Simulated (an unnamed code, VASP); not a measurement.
# AlCo in two plane-wave programs

Aim: how closely do two programs agree when they are given the same cell, functional and k mesh?

Method: plane waves, with VASP 6.6.1 beside it; relaxation of cell and atoms at r2SCAN, in the unnamed code.

**1. The starting structure**

Symmetry: Pm-3m, No. 221, cubic system. The conventional cell has a = 2.819 Å, b = 2.819 Å, c = 2.819 Å, α = 90.00°, β = 90.00°, γ = 90.00°. Nearest to Al lie 8 Co at 2.44 Å. Co has 8 Al at 2.44 Å nearest. Farther neighbours are not listed.

**2. VASP: relaxation of cell and atoms, r2SCAN**

The relaxed volume is the usual yardstick between codes: its relative difference is about their pressure difference at one cell divided by the bulk modulus.

Lines of VASP's logs that name or quote its potential files are left out.

Contents of INCAR:

```
SYSTEM = AlCo
PREC = Accurate
ENCUT = 520
EDIFF = 1E-06
NELM = 100
ISMEAR = -1
SIGMA = 0.05
LREAL = .FALSE.
ALGO = Normal
METAGGA = R2SCAN
LASPH = .TRUE.
NBANDS = 13
ISPIN = 2
MAGMOM = -0 0
LMAXMIX = 4
LORBIT = 11
LWAVE = .FALSE.
LCHARG = .FALSE.
KPAR = 4
IBRION = 2
NSW = 60
ISIF = 3
EDIFFG = -0.01
```

Contents of POSCAR:

```
AlCo
1.0
    2.8194032100      0.0000000000      0.0000000000
    0.0000000000      2.8194032100      0.0000000000
    0.0000000000      0.0000000000      2.8194032100
Al Co
1 1
Direct
    0.0000000000      0.0000000000      0.0000000000
    0.5000000000      0.5000000000      0.5000000000
```

Contents of KPOINTS:

```
Automatic mesh
0
Gamma
8 8 8
0 0 0
```

The projector-augmented-wave data sets are Al and Co (PBE family, release 64).

Started as:

```sh
> mpirun -np 4 vasp_std
```

Numbers of over 12 decimals in the logs are rounded to 6 here.

What it wrote:

```text
[banner, memory and clock lines left out]
running    4 mpi-ranks, on    1 nodes
 distrk:  each k-point on    1 cores,    4 groups
 distr:  one band on    1 cores,    1 groups

 POSCAR found type information on POSCAR AlCo
 POSCAR found :  2 types and       2 ions
|                                                                             |
|               ----> ADVICE to this user running VASP <----                  |
|                                                                             |
|     You enforced a specific xc type in the INCAR file but a different       |
|     [... a line on the potential file left out ...]
|     I HOPE YOU KNOW WHAT YOU ARE DOING!                                     |
|                                                                             |

 LDA part: xc-table for (None), standard interpolation
 POSCAR, INCAR and KPOINTS ok, starting setup
 FFT: planning ... GRIDC
 FFT: planning ... GRID_SOFT
 FFT: planning ... GRID
 WAVECAR not read
 entering main loop
       N       E                     dE             d eps       ncg     rms          rms(c)
DAV:   1     0.281725054322E+02    0.28173E+02   -0.54272E+03  1820   0.101E+03
DAV:   2    -0.225589648503E+02   -0.50731E+02   -0.46326E+02  1900   0.180E+02
DAV:   3    -0.242882600141E+02   -0.17293E+01   -0.17192E+01  2231   0.391E+01
DAV:   4    -0.243140941029E+02   -0.25834E-01   -0.25827E-01  2151   0.427E+00
DAV:   5    -0.243150728257E+02   -0.97872E-03   -0.97870E-03  2307   0.878E-01    0.141E+01
DAV:   6    -0.255788492878E+02   -0.12638E+01   -0.60916E+01  2035   0.108E+02    0.177E+01
DAV:   7    -0.210561313433E+02    0.45227E+01   -0.26171E+01  2095   0.616E+01    0.205E+00
DAV:   8    -0.210886477880E+02   -0.32516E-01   -0.26477E-01  2179   0.517E+00    0.182E+00
DAV:   9    -0.210778279634E+02    0.10820E-01   -0.75391E-02  2204   0.401E+00    0.403E-01
DAV:  10    -0.210776268207E+02    0.20114E-03   -0.19314E-03  2462   0.463E-01    0.172E-01
DAV:  11    -0.210775457032E+02    0.81117E-04   -0.33303E-04  2370   0.233E-01    0.577E-02
DAV:  12    -0.210775476048E+02   -0.19016E-05   -0.29207E-05  2658   0.584E-02    0.138E-02
DAV:  13    -0.210775460068E+02    0.15980E-05   -0.10224E-06  1135   0.145E-02    0.728E-03
DAV:  14    -0.210775456127E+02    0.39408E-06   -0.59514E-07  1065   0.906E-03
   1 F= -.21077546E+02 E0= -.21074081E+02  d E =-.210775E+02  mag=    -0.0006
 curvature:   0.00 expect dE= 0.000E+00 dE for cont linesearch  0.000E+00
 trial: gam= 0.00000 g(F)=  0.000E+00 g(S)=  0.344E-03 ort = 0.000E+00 (trialstep = 0.100E+01)
 search vector abs. value=  0.344E-03
 bond charge predicted
       N       E                     dE             d eps       ncg     rms          rms(c)
DAV:   1    -0.210824770749E+02   -0.49311E-02   -0.56218E-02  1980   0.361E+00    0.626E-01
DAV:   2    -0.210891757957E+02   -0.66987E-02   -0.15494E-01  2120   0.510E+00    0.837E-01
DAV:   3    -0.210776083025E+02    0.11567E-01   -0.60903E-02  2080   0.325E+00    0.797E-02
DAV:   4    -0.210775984756E+02    0.98270E-05   -0.24851E-04  2015   0.132E-01    0.419E-02
DAV:   5    -0.210775813621E+02    0.17113E-04   -0.12092E-04  2404   0.127E-01    0.687E-03
DAV:   6    -0.210775830260E+02   -0.16639E-05   -0.34581E-06  1581   0.221E-02    0.421E-03
DAV:   7    -0.210775838733E+02   -0.84726E-06   -0.14745E-06   960   0.991E-03
   2 F= -.21077584E+02 E0= -.21074085E+02  d E =-.382606E-04  mag=    -0.0025
 trial-energy change:   -0.000038  1 .order    0.000010   -0.000344    0.000363
 step:   0.5851(harm=  0.4862)  dis= 0.00000  next Energy=   -21.077656 (dE=-0.110E-03)
 bond charge predicted
       N       E                     dE             d eps       ncg     rms          rms(c)
DAV:   1    -0.210785094807E+02   -0.92645E-03   -0.96157E-03  1970   0.149E+00    0.261E-01
DAV:   2    -0.210796643495E+02   -0.11549E-02   -0.26592E-02  2120   0.213E+00    0.352E-01
DAV:   3    -0.210776634141E+02    0.20009E-02   -0.10800E-02  2095   0.136E+00    0.337E-02
DAV:   4    -0.210776595550E+02    0.38591E-05   -0.50393E-05  1980   0.581E-02    0.175E-02
DAV:   5    -0.210776571764E+02    0.23786E-05   -0.24610E-05  1912   0.513E-02    0.752E-03
DAV:   6    -0.210776570695E+02    0.10686E-06   -0.37807E-07  1005   0.610E-03
   3 F= -.21077657E+02 E0= -.21074172E+02  d E =-.111457E-03  mag=    -0.0063
 curvature:  -0.23 expect dE=-0.978E-06 dE for cont linesearch -0.978E-06
 trial: gam=-0.09808 g(F)=  0.972E-64 g(S)=  0.418E-05 ort = 0.379E-04 (trialstep = 0.917E+00)
 search vector abs. value=  0.508E-07
 reached required accuracy - stopping structural energy minimisation
```

From OUTCAR (step 2):

```text
ion  position               nearest neighbor table
   1  0.000  0.000  0.000-   2 2.44   2 2.44   2 2.44   2 2.44   2 2.44   2 2.44   2 2.44   2 2.44

  LATTYP: Found a simple cubic cell.
 ALAT       =     2.8194032100

 Subroutine GETGRP returns: Found 48 space group operations
 (whereof 48 operations were pure point group operations)

The static configuration has the point symmetry O_h .

 Found     35 irreducible k-points:

   k-points           NKPTS =     35   k-points in BZ     NKDIM =     35   number of bands    NBANDS=     13

   dimension x,y,z NGX =    24 NGY =   24 NGZ =   24
   dimension x,y,z NGXF=    48 NGYF=   48 NGZF=   48

   ENCUT  =  520.0 eV  38.22 Ry    6.18 a.u.   5.24  5.24  5.24*2*pi/ulx,y,z

   NELECT =      12.0000    total number of electrons

 k-points in reciprocal lattice and weights: Automatic mesh
   0.00000000  0.00000000  0.00000000       0.002
   0.12500000  0.00000000  0.00000000       0.012
   0.25000000  0.00000000  0.00000000       0.012
   0.37500000  0.00000000  0.00000000       0.012
   0.50000000  0.00000000  0.00000000       0.006
   0.12500000  0.12500000  0.00000000       0.023
   0.25000000  0.12500000  0.00000000       0.047
   0.37500000  0.12500000  0.00000000       0.047
   0.50000000  0.12500000  0.00000000       0.023
[...]
0.50000000  0.50000000  0.37500000       0.012
   0.50000000  0.50000000  0.50000000       0.002

 average (electrostatic) potential at core
       1 -71.7184       2 -82.3182

 E-fermi :  10.8988

 spin component 1
 k-point     1 :       0.0000    0.0000    0.0000
  band No.  band energies     occupation
    ...
      2       7.7035      1.00000
      3       7.7035      1.00000
      4       9.7777      1.00000
      5       9.7777      1.00000
      6       9.7777      1.00000
      7      17.3750      0.00000
      8      17.3750      0.00000
      9      17.3750      0.00000
     10      20.0212      0.00000
     11      20.0212      0.00000
    ...

 k-point     2 :       0.1250    0.0000    0.0000
  band No.  band energies     occupation
    ...
      2       7.6471      1.00000
      3       7.7950      1.00000
      4       9.6201      1.00000
      5       9.6201      1.00000
      6       9.7948      1.00000
      7      15.1059      0.00000
      8      17.8025      0.00000
      9      17.8025      0.00000
     10      19.9807      0.00000
     11      22.1197      0.00000
    ...

 k-point     3 :       0.2500    0.0000    0.0000
  band No.  band energies     occupation
    ...
      2       7.1801      1.00000
      3       8.0257      1.00000
      4       9.2767      1.00000
      5       9.2767      1.00000
      6       9.8362      1.00000
      7      12.5914      0.00000
      8      18.9618      0.00000
      9      18.9618      0.00000
     10      19.8674      0.00000
     11      24.2783      0.00000
    ...

 k-point     4 :       0.3750    0.0000    0.0000
  band No.  band energies     occupation
    ...
      2       5.7151      1.00000
      3       8.2723      1.00000
      4       8.9731      1.00000
      5       8.9731      1.00000
      6       9.8780      1.00000
      7      11.3989      0.00005
      8      19.7263      0.00000
      9      20.6283      0.00000
     10      20.6283      0.00000
     11      25.4696      0.00000
    ...

 k-point     5 :       0.5000    0.0000    0.0000
  band No.  band energies     occupation
    ...
      2       3.6780      1.00000
      3       8.3798      1.00000
      4       8.8564      1.00000
      5       8.8564      1.00000
      6       9.8955      1.00000
      7      11.1662      0.00473
      8      19.6577      0.00000
      9      22.1758      0.00000
     10      22.1758      0.00000
     11      23.5460      0.00000
    ...

 k-point     6 :       0.1250    0.1250    0.0000
  band No.  band energies     occupation
    ...
      2       7.7046      1.00000
      3       7.7947      1.00000
      4       9.4419      1.00000
      5       9.6077      1.00000
      6       9.6736      1.00000
      7      15.0418      0.00000
      8      15.9030      0.00000
      9      18.2225      0.00000
     10      21.0424      0.00000
     11      23.3886      0.00000
    ...

  Total        0.0075964      0.0075964      0.0075964     -0.0000000      0.0000000     -0.0000000
  in kB        0.5414765      0.5414765      0.5414765     -0.0000000      0.0000000     -0.0000000
  external PRESSURE =       0.5414765 kB  Pullay stress =       0.0000000 kB

  energy-cutoff  :      520.00
  volume of cell :       22.48
      direct lattice vectors                 reciprocal lattice vectors
     2.822145526 -0.000000000 -0.000000000     0.354340338  0.000000000  0.000000000
    -0.000000000  2.822145526 -0.000000000     0.000000000  0.354340338  0.000000000
    -0.000000000 -0.000000000  2.822145526     0.000000000  0.000000000  0.354340338

 POSITION                                       TOTAL-FORCE (eV/Angst)
 -----------------------------------------------------------------------------------
      0.00000      0.00000      0.00000         0.000000     -0.000000      0.000000
      1.41107      1.41107      1.41107        -0.000000      0.000000      0.000000
 -----------------------------------------------------------------------------------
    total drift:                                0.000000     -0.000000     -0.000000

  FREE ENERGIE OF THE ION-ELECTRON SYSTEM (eV)
  ---------------------------------------------------
  free  energy   TOTEN  =       -21.0776570695 eV

  energy  without entropy=      -21.0706862758  energy(sigma->0) =      -21.07417167

 reached required accuracy - stopping structural energy minimisation

 total charge
# of ion       s       p       d       tot
------------------------------------------
    1        0.395   0.454   0.000   0.849
    2        0.465   0.575   7.508   8.548
--------------------------------------------------
tot          0.861   1.029   7.508   9.397

 magnetization (x)
# of ion       s       p       d       tot
------------------------------------------
    1        0.000   0.000   0.000   0.000
    2        0.000   0.000  -0.008  -0.007
--------------------------------------------------
tot          0.000   0.001  -0.008  -0.007

[... 6 further parts left out ...]
```

CONTCAR:

```
AlCo
   1.00000000000000
     2.8221455264406567   -0.0000000000000000   -0.0000000000000000
    -0.0000000000000000    2.8221455264406567   -0.0000000000000000
    -0.0000000000000000   -0.0000000000000000    2.8221455264406567
  Al              Co
     1     1
Direct
     0.0000000000000000    0.0000000000000000    0.0000000000000000
     0.5000000000000000    0.5000000000000000    0.5000000000000000
```

This run allows spin, but its moments start at zero, where symmetry between the spins tends to hold them, although Co can carry a moment. The k-mesh is coarse for a metal.

(Continued in part 2 of 2.)

[Lines on the potential files, build, host, timing and source positions are cut from VASP's logs without a mark.]

[Logs are printed without paths, hosts, clocks, repeated set-up lines and the standing remarks that a program may print on its own settings, such as how far it seeks lower states.]

[Hosts, paths, dates, database ids (printed as entryN), source tags and the programs' standing remarks are cut or masked in the printed files.]
